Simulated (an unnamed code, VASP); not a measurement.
# Cross-check of SiO2 between VASP and the unnamed code, part 2 of 3

One calculation is typed for both programs; each brings its own data sets. How far apart do they land? The cell is taken from a series of runs on this material, whose earlier steps may have relaxed, scaled, displaced or heated it; both programs get it as it stands.

VASP 6.6.1 and the unnamed code.

So far: The structure; VASP: zone-centre phonons, PBEsol.

**2. VASP: zone-centre phonons, PBEsol (continued)**

Level of this step: PBEsol; plane waves and PAW (Si, O) (VASP).

Parts of OUTCAR (step 2):

```text
ion  position               nearest neighbor table
   1  0.667  0.333  0.937-  10 1.61   5 1.62  12 1.62   8 1.62   3 3.11   3 3.11   3 3.11
   2  0.667  0.333  0.563-  10 1.61   7 1.62   9 1.62   6 1.62   4 3.11   4 3.11   4 3.11
   3  0.333  0.667  0.063-  11 1.61  12 1.62   5 1.62   8 1.62   1 3.11   1 3.11   1 3.11
   4  0.333  0.667  0.437-  11 1.61   9 1.62   7 1.62   6 1.62   2 3.11   2 3.11   2 3.11
   5  0.000  0.413  0.000-   1 1.62   3 1.62
   6  0.413  0.413  0.500-   4 1.62   2 1.62
   7  0.587  0.000  0.500-   2 1.62   4 1.62
   8  0.587  0.587  0.000-   1 1.62   3 1.62
   9  0.000  0.587  0.500-   4 1.62   2 1.62
  10  0.667  0.333  0.750-   1 1.61   2 1.61
  11  0.333  0.667  0.250-   3 1.61   4 1.61
  12  0.413  0.000  0.000-   3 1.62   1 1.62

  LATTYP: Found a hexagonal cell.
 ALAT       =     5.0596307129
 C/A-ratio  =     1.6991277587

 Subroutine GETGRP returns: Found 12 space group operations
 (whereof  6 operations were pure point group operations)

The static configuration has the point symmetry D_3 .
 The point group associated with its full space group is D_6 .

 Found     21 irreducible k-points:

   k-points           NKPTS =     21   k-points in BZ     NKDIM =     21   number of bands    NBANDS=     44

   dimension x,y,z NGX =    40 NGY =   40 NGZ =   70
   dimension x,y,z NGXF=    80 NGYF=   80 NGZF=  140

   ENCUT  =  600.0 eV  44.10 Ry    6.64 a.u.  10.11 10.11 17.17*2*pi/ulx,y,z

   NELECT =      64.0000    total number of electrons

 k-points in reciprocal lattice and weights: Automatic mesh
   0.00000000  0.00000000  0.00000000       0.007
   0.16666667 -0.00000000  0.00000000       0.042
   0.33333333 -0.00000000  0.00000000       0.042
   0.50000000  0.00000000  0.00000000       0.021
   0.16666667  0.16666667  0.00000000       0.042
   0.33333333  0.16666667  0.00000000       0.083
   0.33333333  0.33333333  0.00000000       0.014
   0.00000000  0.00000000  0.25000000       0.014
   0.16666667 -0.00000000  0.25000000       0.083
[...]
0.33333333  0.16666667  0.50000000       0.083
   0.33333333  0.33333333  0.50000000       0.014

 average (electrostatic) potential at core
       1 -88.0256       2 -88.0256       3 -88.0256       4 -88.0256       5 -74.0957
       6 -74.0957       7 -74.0957       8 -74.0957       9 -74.0957      10 -74.1250
      11 -74.1250      12 -74.0957

  Total        0.2300466      0.2300466      0.1879868      0.0000000     -0.0000000      0.0000000
  in kB        1.9338075      1.9338075      1.5802467      0.0000000     -0.0000000      0.0000000
  external PRESSURE =       1.8159539 kB  Pullay stress =       0.0000000 kB

  energy-cutoff  :      600.00
  volume of cell :      190.60
      direct lattice vectors                 reciprocal lattice vectors
     5.059630713  0.000000000  0.000000000     0.197642883  0.114109172  0.000000000
[...]
-0.000000  2.921179  3.758189     0.000000   -0.000000   -0.237916
     -1.045363  1.810622  0.000000    -0.002284    0.003956   -0.000000
      1.045363  1.810622  4.298479    -0.002284   -0.003956   -0.000000
      2.968904  0.000000  4.298479     0.004568    0.000000    0.000000
      1.484452  2.571146  0.000000    -0.002284   -0.003956    0.000000
     -1.484452  2.571146  4.298479    -0.002284    0.003956    0.000000
      2.529815  1.460590  6.447719     0.000000   -0.000000   -0.621876
     -0.000000  2.921179  2.149240     0.000000   -0.000000    0.621876
      2.090727  0.000000  0.000000     0.004568    0.000000   -0.000000

   2 f  =   35.264946 THz   221.576190 2PiTHz 1176.311975 cm-1   145.844032 meV
             X         Y         Z           dx          dy          dz
      2.529815  1.460590  8.056668     0.000000    0.000000    0.201547
      2.529815  1.460590  4.838770     0.000000    0.000000   -0.201547
     -0.000000  2.921179  0.540291     0.000000    0.000000    0.201547
     -0.000000  2.921179  3.758189     0.000000    0.000000   -0.201547
     -1.045363  1.810622  0.000000    -0.298488   -0.172332   -0.144195
      1.045363  1.810622  4.298479     0.298488   -0.172332    0.144195
      2.968904  0.000000  4.298479     0.000000    0.344665    0.144195
      1.484452  2.571146  0.000000     0.298488   -0.172332   -0.144195
     -1.484452  2.571146  4.298479    -0.298488   -0.172332    0.144195
      2.529815  1.460590  6.447719     0.000000    0.000000   -0.000000
     -0.000000  2.921179  2.149240     0.000000    0.000000   -0.000000
      2.090727  0.000000  0.000000     0.000000    0.344665   -0.144195

   3 f  =   34.641040 THz   217.656076 2PiTHz 1155.500727 cm-1   143.263767 meV
             X         Y         Z           dx          dy          dz
      2.529815  1.460590  8.056668    -0.000000   -0.000000    0.115689
      2.529815  1.460590  4.838770     0.000000    0.000000    0.115689
     -0.000000  2.921179  0.540291    -0.000000   -0.000000    0.115689
     -0.000000  2.921179  3.758189     0.000000    0.000000    0.115689
     -1.045363  1.810622  0.000000     0.169505    0.097864    0.090392
      1.045363  1.810622  4.298479     0.169505   -0.097864    0.090392
      2.968904  0.000000  4.298479     0.000000    0.195727    0.090392
      1.484452  2.571146  0.000000    -0.169505    0.097864    0.090392
     -1.484452  2.571146  4.298479    -0.169505   -0.097864    0.090392
      2.529815  1.460590  6.447719    -0.000000    0.000000   -0.577748
     -0.000000  2.921179  2.149240     0.000000   -0.000000   -0.577748
      2.090727  0.000000  0.000000    -0.000000   -0.195727    0.090392

   4 f  =   32.823654 THz   206.237098 2PiTHz 1094.879232 cm-1   135.747663 meV
             X         Y         Z           dx          dy          dz
      2.529815  1.460590  8.056668     0.000000    0.000000    0.209724
      2.529815  1.460590  4.838770    -0.000000   -0.000000    0.209724
     -0.000000  2.921179  0.540291     0.000000    0.000000    0.209724
     -0.000000  2.921179  3.758189    -0.000000   -0.000000    0.209724
     -1.045363  1.810622  0.000000    -0.277013   -0.159934   -0.090623
      1.045363  1.810622  4.298479    -0.277013    0.159934   -0.090623
      2.968904  0.000000  4.298479    -0.000000   -0.319867   -0.090623
      1.484452  2.571146  0.000000     0.277013   -0.159934   -0.090623
     -1.484452  2.571146  4.298479     0.277013    0.159934   -0.090623
      2.529815  1.460590  6.447719     0.000000   -0.000000   -0.283635
     -0.000000  2.921179  2.149240    -0.000000    0.000000   -0.283635
      2.090727  0.000000  0.000000     0.000000    0.319867   -0.090623

   5 f  =   32.520877 THz   204.334694 2PiTHz 1084.779676 cm-1   134.495478 meV
             X         Y         Z           dx          dy          dz
      2.529815  1.460590  8.056668    -0.237790   -0.042505    0.000000
      2.529815  1.460590  4.838770    -0.180500   -0.160533   -0.000000
     -0.000000  2.921179  0.540291    -0.180500   -0.160533    0.000000
     -0.000000  2.921179  3.758189    -0.237790   -0.042505   -0.000000
     -1.045363  1.810622  0.000000     0.402986    0.235581    0.185391
      1.045363  1.810622  4.298479     0.212671   -0.156500    0.104227
      2.968904  0.000000  4.298479    -0.031723    0.204359    0.081164
      1.484452  2.571146  0.000000     0.212671   -0.156500   -0.104227
     -1.484452  2.571146  4.298479     0.402986    0.235581   -0.185391
      2.529815  1.460590  6.447719    -0.029717   -0.014424   -0.000000
     -0.000000  2.921179  2.149240    -0.029717   -0.014424    0.000000
      2.090727  0.000000  0.000000    -0.031723    0.204359   -0.081164

   6 f  =   32.520877 THz   204.334694 2PiTHz 1084.779676 cm-1   134.495478 meV
             X         Y         Z           dx          dy          dz
      2.529815  1.460590  8.056668    -0.042505    0.237790   -0.000000
      2.529815  1.460590  4.838770    -0.160533    0.180500    0.000000
     -0.000000  2.921179  0.540291    -0.160533    0.180500   -0.000000
     -0.000000  2.921179  3.758189    -0.042505    0.237790    0.000000
     -1.045363  1.810622  0.000000    -0.046621    0.013697   -0.013316
      1.045363  1.810622  4.298479     0.345460   -0.176618    0.153896
      2.968904  0.000000  4.298479    -0.015398   -0.421013   -0.167211
      1.484452  2.571146  0.000000     0.345460   -0.176618   -0.153896
     -1.484452  2.571146  4.298479    -0.046621    0.013697    0.013316
      2.529815  1.460590  6.447719    -0.014424    0.029717   -0.000000
     -0.000000  2.921179  2.149240    -0.014424    0.029717    0.000000
      2.090727  0.000000  0.000000    -0.015398   -0.421013    0.167211

   7 f  =   32.495534 THz   204.175459 2PiTHz 1083.934327 cm-1   134.390668 meV
             X         Y         Z           dx          dy          dz
      2.529815  1.460590  8.056668    -0.237085   -0.040621    0.000000
      2.529815  1.460590  4.838770     0.178583    0.161145    0.000000
     -0.000000  2.921179  0.540291    -0.178583   -0.161145    0.000000
     -0.000000  2.921179  3.758189     0.237085    0.040621    0.000000
     -1.045363  1.810622  0.000000     0.404092    0.236286    0.185381
      1.045363  1.810622  4.298479    -0.212972    0.157448   -0.104221
      2.968904  0.000000  4.298479     0.032452   -0.204934   -0.081160
      1.484452  2.571146  0.000000     0.212972   -0.157448   -0.104221
     -1.484452  2.571146  4.298479    -0.404092   -0.236286    0.185381
      2.529815  1.460590  6.447719    -0.005286    0.010889   -0.000000
     -0.000000  2.921179  2.149240     0.005286   -0.010889   -0.000000
      2.090727  0.000000  0.000000    -0.032452    0.204934   -0.081160

   8 f  =   32.495534 THz   204.175459 2PiTHz 1083.934327 cm-1   134.390668 meV
             X         Y         Z           dx          dy          dz
      2.529815  1.460590  8.056668    -0.040621    0.237085   -0.000000
      2.529815  1.460590  4.838770     0.161145   -0.178583   -0.000000
     -0.000000  2.921179  0.540291    -0.161145    0.178583   -0.000000
     -0.000000  2.921179  3.758189     0.040621   -0.237085   -0.000000
     -1.045363  1.810622  0.000000    -0.047105    0.014351   -0.013314
      1.045363  1.810622  4.298479    -0.346629    0.176769   -0.153888
      2.968904  0.000000  4.298479     0.015752    0.422193    0.167202
      1.484452  2.571146  0.000000     0.346629   -0.176769   -0.153888
     -1.484452  2.571146  4.298479     0.047105   -0.014351   -0.013314
    [... 421 further lines ...]
     -0.000000  2.921179  2.149240    -0.408869   -0.190288    0.000000
      2.090727  0.000000  0.000000     0.095596    0.058158    0.172299

 MACROSCOPIC STATIC DIELECTRIC TENSOR IONIC CONTRIBUTION
 ------------------------------------------------------
           1.597284     0.000000     0.000000
           0.000000     1.597284    -0.000000
           0.000000    -0.000000     1.767013
 ------------------------------------------------------

 ELASTIC MODULI CONTR FROM IONIC RELAXATION (kBar)
 Direction    XX          YY          ZZ          XY          YZ          ZX
 --------------------------------------------------------------------------------
 XX       -2491.9469  -1030.8065   -276.1004     -0.0000      0.0000      0.0000
 YY       -1030.8065  -2491.9469   -276.1004     -0.0000      0.0000     -0.0000
 ZZ        -276.1004   -276.1004  -1427.2115     -0.0000     -0.0000     -0.0000
 XY          -0.0000     -0.0000     -0.0000   -730.5851     -0.0000     -0.0000
 YZ           0.0000      0.0000     -0.0000     -0.0000   -273.8337     -0.0000
 ZX           0.0000      0.0000     -0.0000     -0.0000     -0.0000   -272.8431
 --------------------------------------------------------------------------------

 PIEZOELECTRIC TENSOR IONIC CONTR  for field in x, y, z        (C/m^2)
          XX          YY          ZZ          XY          YZ          ZX
  --------------------------------------------------------------------------------
  x     0.00000     0.00000     0.00000     0.00000     0.00038     0.00000
  y     0.00000     0.00000    -0.00000    -0.00000    -0.00000     0.00119
  z    -0.00000     0.00000     0.00000     0.00192     0.00000     0.00000
```

With imaginary modes the cell is no minimum, so the ionic parts of its dielectric, piezoelectric and elastic tensors have no meaning.

(Continued in part 3 of 3.)

[Lines on the potential files, build, host, timing and source positions are cut from VASP's logs without a mark.]

[Logs are printed without paths, hosts, clocks, repeated set-up lines and the standing remarks that a program may print on its own settings, such as how far it seeks lower states.]

[Hosts, paths, dates, database ids (printed as entryN), source tags and the programs' standing remarks are cut or masked in the printed files.]

[VASP runs that did not converge can be left out without a line of their own.]
